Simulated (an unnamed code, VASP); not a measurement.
## Si54N73 (start site: N_i (4-fold void)): VASP beside the unnamed code

Aim: how closely do two programs agree when they are given the same cell, functional and k mesh? The cell is taken from a series of runs on this material, whose earlier steps may have relaxed, scaled, displaced or heated it; both programs get it as it stands.

Method: plane waves, with VASP 6.6.1 beside it; PBEsol, in the unnamed code.

### 1. The starting structure

The cell holds 127 atoms: 54 Si and 73 N. Its edges and angles: a = 13.206 Å, b = 13.206 Å, c = 8.731 Å, α = 90.0°, β = 90.0°, γ = 120.0°. It derives from Si3N4 (Si3N4 (P6_3/m)). Nearest the centre at fractional (0.354, 0.639, 0.218): N127 at 0.79 Å, Si2 at 1.95 Å, N71 at 2.25 Å, N65 at 2.50 Å, N89 at 2.54 Å, Si7 at 2.59 Å, Si5 at 2.63 Å, N61 at 2.77 Å. The cell carries charge −3.

### 2. The unnamed code: single point, PBEsol

The unnamed code runs on its PAW soft_1 files.

With cell and atoms fixed, the geometry can't cause a difference; cores, projectors, grids and the points listed under the comparison can.

input.yaml

```yaml
crystal:
  checkpoint: "../qm3_M2.relax.run"
  host: checkpoint
total_charge: -3
basis:
  ecutwfc: 420
  xc_grid: 2
hamiltonian:
  xc: pbesol
  pseudopotentials: { kind: paw, paw: { folder: soft_1 }, xc_functional: pbe }
kpoints:
  mp_grid: { grid: [2, 2, 2], shift: [0.5, 0.5, 0.5] }
magnetization:
  spin_polarized: true
  initial_magnetization: 2
  spin_locking: { lock_magnetization: hard }
scf:
  occupations: { method: fermi_dirac, width: 0.01 }
  max_iter: 100
output:
  forces: true
  eigenvalues: true
  charged_corrections:
    epsilon: [4.29, 4.29, 4.37]
    static_epsilon: [8.29, 8.29, 8.25]
    defect_position: [0.353657, 0.639349, 0.218405]
  eigenstates: { localisation: true }
  populations: true
  efg: {}
checkpoint:
  read: "../qm3_M2.relax.run"
  write: "../qm3_M2.point.run"
  compress: false
  write_wavefunctions: false
  write_every: 100000
```

Command:

```bash
dft run input.yaml --threads 4 --pin off --max-ram 15073MiB --backend cpu --events-out ev --progress --plain --runs-dir out
```

Numbers of over 12 decimals in the logs are rounded to 6 here.

The log of the run:

```text
crystal.checkpoint: the structure is that of <dir>, a `relax` run, at its step 13: its result, under pbesol at a charge of -3 e; 127 atoms read, 0 with a starting moment; crystal.structure_sha256 for this input is
Engine: dft, aarch64-unknown-linux-gnu
Pseudopotentials: kind: paw
Pseudopotential: Si, paw, valence charge 4, recommended cutoff 420 eV (normal), soft_1/Si.paw
Pseudopotential: N, paw, valence charge 5, recommended cutoff 420 eV (normal), soft_1/N.paw
Functional definition: PBEsol
  exchange = pbesol_x
  correlation = pbesol_c
Crystal: 127 atoms, lattice volume = 1318.628 Å³
Basis set: ecut = 420 eV, 25805 PW (Γ), exchange–correlation on 180×180×120 points (8 copies of the dense FFT grid, shifted against one another)
Bands: 420, of which v1, the nominal top of the filled ones, is band 292 counted from 1 (291 counted from 0)
Symmetry: 1 space group operations
Space group: P1 (ITA 1), of the structure as read, at distance tolerance 1.1e-4 Å
Magnetic group: BNS 1.1 (UNI 1), of the structure as read, at distance tolerance 1.1e-4 Å
k-points: 4 of 8 (time reversal used)
Non-local potential: Si, projectors of the file, l = 0: 2, l = 1: 2, l = 2: 1
Non-local potential: N, projectors of the file, l = 0: 2, l = 1: 2, l = 2: 1
PAW form: soft (Blöchl's): semilocal exchange-correlation on the pseudo side does not see the compensation charge
PAW frozen core: Si, regenerated for the run's functional, and the local potential with it (the file was generated under x = pbe(κ = 0.804, μ = 0.219515), c = pbe(β = 0.066725))
PAW frozen core: N, regenerated for the run's functional, and the local potential with it (the file was generated under x = pbe(κ = 0.804, μ = 0.219515), c = pbe(β = 0.066725))
PAW one-centre angular grid: Si, 110 points (default); XC on 64 Gauss nodes
PAW one-centre angular grid: N, 110 points (default); XC on 64 Gauss nodes
Initial density: read from a saved state, or passed on in memory by an earlier SCF of this step, an earlier step, the calling program or the single point that the run made first
Starting moments: Σ|m| = 2 μB on 127 of 127 sites; this step starts from the density that it was given
Initial wavefunctions: pseudopotential atomic-orbital guess — the wavefunctions supplied were not used: k-point sampling differs
Functional: x = pbesol(κ = 0.804, μ = 0.123457), c = pbesol(β = 0.046)
iter 1 solved again at ethr=1.93e-6 eV; its pass at ethr=3.10e-3 eV (dr2=1.13e-2 eV) is discarded
SCF iter   1: F=—  HF=-61305.463587 eV  |F-HF|=—  |Δ(HF+E_count)|=         —  Δρ=6.06e-4 (↑6.06e-4 ↓1.79e-5)  dr2=1.09e-2  dr2_m=1.11e-3  M=2.000 μB ∫|m|=2.144 μB  β_m=0.30  ethr=1.93e-6  ⟨swp⟩=7.0  Hψ=27716  notcnv=0
preconditioner: auto → Resta (q_TF=auto, 2.382 Å⁻¹)  ε∞=4.1  [insulator: Δε(μ)=0.033 eV  Ē_g=14.113 eV  σ=0.010 eV  W_gap=0.68  n_scr=282 (ndim 8)  ℏωp=24.7 eV  f_vac=0.030  D(μ)=12.14/eV (n_scr^D=44)  ε∞_Penn≈4.1]
spin=Collinear: Resta preconditioning applied to the charge; magnetization (m = ρ↑ − ρ↓) channel mixes plain (no charge-response kernel on spin).
SCF iter   2: F=—  HF=-61305.464048 eV  |F-HF|=—  |Δ(HF+E_count)|=   4.61e-4  Δρ=4.56e-4 (↑4.56e-4 ↓3.24e-5)  dr2=5.47e-3  dr2_m=6.31e-4  M=2.000 μB ∫|m|=2.143 μB  β_m=0.65  ethr=1.87e-6  ⟨swp⟩=1.0  Hψ=3360  notcnv=0
SCF iter   3: F=—  HF=-61305.465205 eV  |F-HF|=—  |Δ(HF+E_count)|=   1.16e-3  Δρ=7.77e-5 (↑7.77e-5 ↓4.53e-5)  dr2=1.54e-4  dr2_m=1.68e-5  M=2.000 μB ∫|m|=2.142 μB  β_m=0.74  ethr=9.37e-7  ⟨swp⟩=4.9  Hψ=7154  notcnv=0
SCF iter   4: F=—  HF=-61305.465237 eV  |F-HF|=—  |Δ(HF+E_count)|=   3.21e-5  Δρ=2.31e-5 (↑2.25e-5 ↓2.31e-5)  dr2=2.61e-5  dr2_m=8.47e-7  M=2.000 μB ∫|m|=2.143 μB  β_m=0.72  ethr=2.63e-8  ⟨swp⟩=2.0  Hψ=5661  notcnv=0
SCF iter   5: F=—  HF=-61305.464749 eV  |F-HF|=—  |Δ(HF+E_count)|=   4.88e-4  Δρ=7.55e-6 (↑6.79e-6 ↓7.55e-6)  dr2=2.37e-6  dr2_m=1.17e-7  M=2.000 μB ∫|m|=2.143 μB  β_m=0.76  ethr=4.48e-9  ⟨swp⟩=2.0  Hψ=5120  notcnv=0
SCF iter   6: F=—  HF=-61305.464750 eV  |F-HF|=—  |Δ(HF+E_count)|=   6.46e-7  Δρ=4.25e-6 (↑3.74e-6 ↓4.25e-6)  dr2=8.25e-7  dr2_m=2.47e-8  M=2.000 μB ∫|m|=2.143 μB  β_m=0.71  ethr=4.05e-10  ⟨swp⟩=3.0  Hψ=5263  notcnv=0
SCF iter   7: F=—  HF=-61305.464750 eV  |F-HF|=—  |Δ(HF+E_count)|=   4.27e-8  Δρ=1.07e-6 (↑1.07e-6 ↓9.17e-7)  dr2=4.55e-8  dr2_m=2.89e-9  M=2.000 μB ∫|m|=2.143 μB  β_m=0.74  ethr=1.71e-11  ⟨swp⟩=6.6  Hψ=13879  notcnv=0
SCF iter   8: F=-61305.464750 eV  HF=-61305.464750 eV  |F-HF|=4.20e-9  |Δ(HF+E_count)|=   3.21e-8  Δρ=2.98e-7 (↑2.84e-7 ↓2.98e-7)  dr2=4.77e-9  dr2_m=1.99e-10  M=2.000 μB ∫|m|=2.143 μB  ethr=7.78e-12  ⟨swp⟩=3.0  Hψ=7490  notcnv=0
SCF 1 converged in 8 iterations: F = -61305.464750 eV  dr2 = 4.77e-9
  greatest PAW one-centre occupation: 0.823 electrons in one spin orbital (limit 2), on the N atom at site 126 (counted from 0), in its partial waves of l = 0
SCF converged after 8 iterations
[...]
k-point 3 ↓: bands = [... 288 lower, 8.1476, 8.3453, 9.1161, 10.8014, 12.6968, 12.7814, 12.8164, 12.8978, ... 124 higher]
--- Löwdin populations: 127 sites ---
  site symbol       q [e]    m [muB]
     0     Si      2.6682     0.0108
     1     Si      2.7378    -0.0152
     2     Si      2.6735     0.0212
     3     Si      2.6738     0.0163
     4     Si      2.6715     0.0091
     5     Si      2.6829     0.0103
     6     Si      2.7370    -0.0124
     7     Si      2.6700     0.0198
     8     Si      2.6635     0.0139
     9     Si      2.6882     0.0152
    10     Si      2.6604     0.0129
    11     Si      2.6673     0.0132
    12     Si      2.6694     0.0060
    13     Si      2.6764     0.0097
    14     Si      2.6716     0.0183
    15     Si      2.6645     0.0141
    16     Si      2.6657     0.0146
    17     Si      2.6765     0.0068
    18      N      5.9162    -0.0010
    19      N      5.9014     0.0001
    20      N      5.9138    -0.0027
    21      N      5.9071     0.0008
    22      N      5.9149    -0.0027
    23      N      5.9156    -0.0017
[...]
119      N      5.9075    -0.0005
   120      N      5.9128     0.0033
   121      N      5.9124     0.0025
   122      N      5.9153     0.0028
   123      N      5.9099     0.0030
   124      N      5.9091     0.0072
   125      N      5.9105     0.0001
   126      N      5.7693     0.7321
  spilling = 0.014600 (of n_electrons = 584.000000)
```

Wall time 8.9 min (4 threads of Arm Neoverse V2, shared host); peak memory 9.9 GiB.

Reading the cycles: dr2 is the Hartree energy of the density residual (eV), the measure of convergence; HF is the Harris–Foulkes estimate of the energy, which meets the free energy F at convergence.

### 3. VASP: single point, PBEsol

The same cell, functional, mesh and smearing now go to VASP, with its own data sets.

Lines of VASP's logs that name or quote its potential files are left out.

INCAR

```
SYSTEM = Si54N73
PREC = Accurate
ENCUT = 520
EDIFF = 1E-06
NELM = 200
ISMEAR = -1
SIGMA = 0.01
LREAL = Auto
ALGO = Normal
GGA = PS
NELECT = 584
NBANDS = 384
ISPIN = 2
MAGMOM = 0 -0 0 0 0 0 0 0 0 0 0 0 0 0 0 0 0 0 0 0 0 0 0 0 0 0 0 0 0 0 0 0 0 0 0 0 0 0 0 0 0 0 0 0 0 0 0 0 0 0 0 0 0 0 -0 0 -0 0 -0 -0 0.16 0 0 0 0.02 0 -0 -0 0 0 0 -0 0 0 0 0 0 -0 -0 0 -0 0 -0 -0 -0 0 0 0 -0 0 0 -0 0 0 0 -0 0.01 0 0 0 0 -0 -0 0 -0 0 -0 -0 0 0 0 0 0 0 0 -0 0 0 0 -0 0 0 0 0 0 -0 0.47
LORBIT = 11
LWAVE = .FALSE.
LCHARG = .FALSE.
ISIF = 2
ISYM = 0
NUPDOWN = 2
LASPH = .TRUE.
GGA_COMPAT = .FALSE.
KPAR = 4
```

POSCAR

```
Si54N73
1.0
   11.4366858822      6.6029736727      0.0000000000
  -11.4366858822      6.6029736727      0.0000000000
    0.0000000000      0.0000000000      8.7307673276
Si N
54 73
Direct
    0.0218065250      0.8071761319      0.2500019790
    0.3462789944      0.4889874494      0.2419035355
[... 2 atom lines left out ...]
    0.5489302034      0.6848115245      0.0797554135
[... 1 atom line left out ...]
    0.1630476596      0.4735122600      0.0985206741
[... 2 atom lines left out ...]
    0.1963390934      0.2233145307      0.2509471497
    0.5269834188      0.8779829040      0.2487892160
[... 1 atom line left out ...]
    0.1225457944      0.6455830950      0.2491142768
[... 2 atom lines left out ...]
    0.3141385441      0.8600276860      0.0834501188
[... 3 atom lines left out ...]
    0.3518944259      0.4733882504      0.5795290277
[... 2 atom lines left out ...]
    0.5461704489      0.6852518111      0.4148377761
[... 1 atom line left out ...]
    0.1338574303      0.4462082601      0.4238038582
[... 3 atom lines left out ...]
    0.5269903887      0.8794551268      0.5826525178
[... 1 atom line left out ...]
    0.1209875043      0.6458124262      0.5831180402
[... 2 atom lines left out ...]
    0.3145752707      0.8608301190      0.4156540420
[... 3 atom lines left out ...]
    0.3571902967      0.4735410662      0.9143818014
[... 2 atom lines left out ...]
    0.5468288067      0.6857918222      0.7479262306
[... 1 atom line left out ...]
    0.1414188153      0.4540592608      0.7572383397
[... 3 atom lines left out ...]
    0.5278912987      0.8799915720      0.9165390715
[... 1 atom line left out ...]
    0.1173325078      0.6466201670      0.9175196844
[... 5 atom lines left out ...]
    0.0019287707      0.6677858631      0.2531998205
    0.3358630763      0.3418847245      0.2464703427
    0.6664123639      0.0003912594      0.2503848870
    0.0083703303      0.3413004757      0.0834651146
[... 1 atom line left out ...]
    0.6722027967      0.6700609259      0.0820066095
    0.1874537249      0.4081309122      0.2711454345
[... 3 atom lines left out ...]
    0.4425462958      0.5397423540      0.0728490598
[... 1 atom line left out ...]
    0.1060167537      0.5706890370      0.0805609081
[... 3 atom lines left out ...]
    0.5479361621      0.7578639924      0.2471114738
[... 2 atom lines left out ...]
    0.4540125049      0.8775317156      0.0827178181
[... 1 atom line left out ...]
    0.2419027811      0.7880427784      0.2500257604
    0.5803043934      0.4531670628      0.2504694474
[... 4 atom lines left out ...]
    0.9926680001      0.3292934965      0.4287393583
[... 1 atom line left out ...]
    0.6681450293      0.6676029882      0.4164793959
    0.2120346246      0.4557168476      0.5890685409
[... 3 atom lines left out ...]
    0.4246194252      0.5475910425      0.4165271741
[... 1 atom line left out ...]
    0.1210278084      0.5725821808      0.4177539326
[... 3 atom lines left out ...]
    0.5457450352      0.7583322721      0.5818463160
[... 2 atom lines left out ...]
    0.4533922214      0.8757942861      0.4157546137
[... 1 atom line left out ...]
    0.2438996572      0.7858955625      0.5825389043
[... 3 atom lines left out ...]
    0.3338605345      0.3320383804      0.9112603363
[... 4 atom lines left out ...]
    0.2179133333      0.4575697144      0.9182397523
[... 3 atom lines left out ...]
    0.4257011416      0.5463943529      0.7452797025
[... 1 atom line left out ...]
    0.1226927145      0.5763593809      0.7514301999
[... 3 atom lines left out ...]
    0.5449452745      0.7576697802      0.9145550403
[... 4 atom lines left out ...]
    0.2427884950      0.7856289533      0.9167826856
[... 2 atom lines left out ...]
    0.2957114481      0.5853447717      0.1856434003
```

KPOINTS

```
Points of the shifted mesh
8
Reciprocal
 0.2500000000  0.2500000000  0.2500000000 1
 0.2500000000  0.2500000000  0.7500000000 1
 0.2500000000  0.7500000000  0.2500000000 1
 0.2500000000  0.7500000000  0.7500000000 1
 0.7500000000  0.2500000000  0.2500000000 1
 0.7500000000  0.2500000000  0.7500000000 1
 0.7500000000  0.7500000000  0.2500000000 1
 0.7500000000  0.7500000000  0.7500000000 1
```

The projector-augmented-wave data sets are Si and N (PBE family, release 64).

Command:

```bash
mpirun -np 16 vasp_std
```

The log of the run:

```text
[banner, memory and clock lines left out]
running   16 mpi-ranks, on    1 nodes
[...]
|                                                                             |
|           W    W    AA    RRRRR   N    N  II  N    N   GGGG   !!!           |
|           W    W   A  A   R    R  NN   N  II  NN   N  G    G  !!!           |
|           W    W  A    A  R    R  N N  N  II  N N  N  G       !!!           |
|           W WW W  AAAAAA  RRRRR   N  N N  II  N  N N  G  GGG   !            |
|           WW  WW  A    A  R   R   N   NN  II  N   NN  G    G                |
|           W    W  A    A  R    R  N    N  II  N    N   GGGG   !!!           |
|                                                                             |
|     For optimal performance we recommend to set                             |
|       NCORE = 2 up to number-of-cores-per-socket                            |
|     NCORE specifies how many cores store one orbital (NPAR=cpu/NCORE).      |
|     This setting can greatly improve the performance of VASP for DFT.       |
[...]
DAV:   5    -0.120401702540E+04   -0.15810E+00   -0.15755E+00 15048   0.197E+00BRMIX: very serious problems
 the old and the new charge density differ
 old charge density:   581.00000 new  584.00000
BRMIX: very serious problems
 the old and the new charge density differ
 old charge density:   581.00000 new  584.00000
BRMIX: very serious problems
 the old and the new charge density differ
 old charge density:   581.00000 new  584.00000
BRMIX: very serious problems
 the old and the new charge density differ
 old charge density:   581.00000 new  584.00000
    0.871E+01
DAV:   6    -0.106237707883E+04    0.14164E+03   -0.53900E+02 14280   0.314E+01    0.396E+01
DAV:   7    -0.106034704918E+04    0.20300E+01   -0.26160E+01 15520   0.739E+00    0.184E+01
DAV:   8    -0.105938657997E+04    0.96047E+00   -0.19099E+00 14424   0.239E+00    0.645E+00
DAV:   9    -0.105925659400E+04    0.12999E+00   -0.33230E-01 14976   0.108E+00    0.153E+00
[...]
DAV:  17    -0.105929179418E+04   -0.11238E-04   -0.10738E-05 13504   0.485E-03    0.421E-03
DAV:  18    -0.105929179570E+04   -0.15134E-05   -0.16823E-06 10080   0.214E-03    0.213E-03
DAV:  19    -0.105929179590E+04   -0.20656E-06   -0.53883E-07  9808   0.113E-03
   1 F= -.10592918E+04 E0= -.10592898E+04  d E =-.403171E-02  mag=     2.0000
```

OUTCAR, selected parts (step 3):

```text
 magnetization (x)
# of ion       s       p       d       tot
------------------------------------------
    1        0.003   0.002   0.000   0.005
    2       -0.003  -0.001   0.000  -0.004
    3        0.002   0.006   0.000   0.007
    4        0.001   0.005   0.000   0.006
    5        0.001   0.002   0.000   0.003
    6        0.004   0.003   0.000   0.007
[...]
125        0.002   0.000   0.000   0.003
  126        0.000  -0.001   0.000  -0.001
  127        0.013   0.461   0.000   0.474
--------------------------------------------------
tot          0.172   0.770   0.000   0.942
```

The run ends at a pressure of 4.76 GPa, with forces up to 0.12 eV/Å.

### 4. Side by side

Known differences besides the potentials themselves: VASP starts from the moments at which the unnamed code ended; the cutoff is 420 eV in the unnamed code and 520 eV in VASP (PREC = Accurate, projectors in real space); the unnamed code makes its cores anew for this functional, VASP keeps those of its PBE data sets; site moments are counted in spheres of each program's own size. Total energies have different zeros and are not compared.

Both answers:

```csv
quantity,unnamed code,VASP,difference
"total moment, fixed by the input (μB)",2.00,2.00,0.00
moment on N127 (μB),0.47,0.47,-0.01
moment on N61 (μB),0.16,0.16,-0.01
```

Forces on 10 of the 127 atoms, those with the largest forces and the largest differences (eV/Å; atoms numbered as in POSCAR):

```
atom         unnamed x, y, z            VASP x, y, z
 Si2     0.001, 0.010, 0.016     0.058, 0.010, 0.032
 Si7  -0.054, -0.005, -0.012  -0.067, -0.049, -0.037
 Si8   -0.120, -0.037, 0.024   -0.118, -0.033, 0.024
Si11    0.120, 0.005, -0.005    0.119, 0.005, -0.005
Si26   -0.118, -0.047, 0.003   -0.115, -0.043, 0.003
Si29   0.118, -0.015, -0.011   0.115, -0.016, -0.010
Si39    0.034, 0.093, -0.017    0.034, 0.092, -0.022
Si44  -0.117, -0.039, -0.017  -0.115, -0.041, -0.014
Si47    0.110, -0.002, 0.023    0.106, -0.003, 0.022
N127    0.027, -0.024, 0.007    -0.015, 0.026, 0.012
```

The forces differ by 7.2 meV/Å r.m.s., which is 23.3 % of the r.m.s. force of 0.031 eV/Å (both taken over all components). The cell carries a charge of -3 e against a uniform background, so its pressure also hangs on how the neutralising background is counted, and in a defect's cell a gap may be the spacing between its levels.

### 5. What came out

```yaml
r_m_s_force_difference_single_point_pbesol: 7.2 meV/Å
```

The r.m.s. force difference is 7.2 meV/Å (single point, PBEsol), within the 12 meV/Å picked in this series as the mark of a large difference. Such differences can come from data sets, numerical settings and the points named under the comparisons, not from the functional's error against experiment.

[Lines on the potential files, build, host, timing and source positions are cut from VASP's logs without a mark.]

[Logs are printed without paths, hosts, clocks, repeated set-up lines and the standing remarks that a program may print on its own settings, such as how far it seeks lower states.]

[Hosts, paths, dates, database ids (printed as entryN), source tags and the programs' standing remarks are cut or masked in the printed files.]

[VASP runs that did not converge can be left out without a line of their own.]
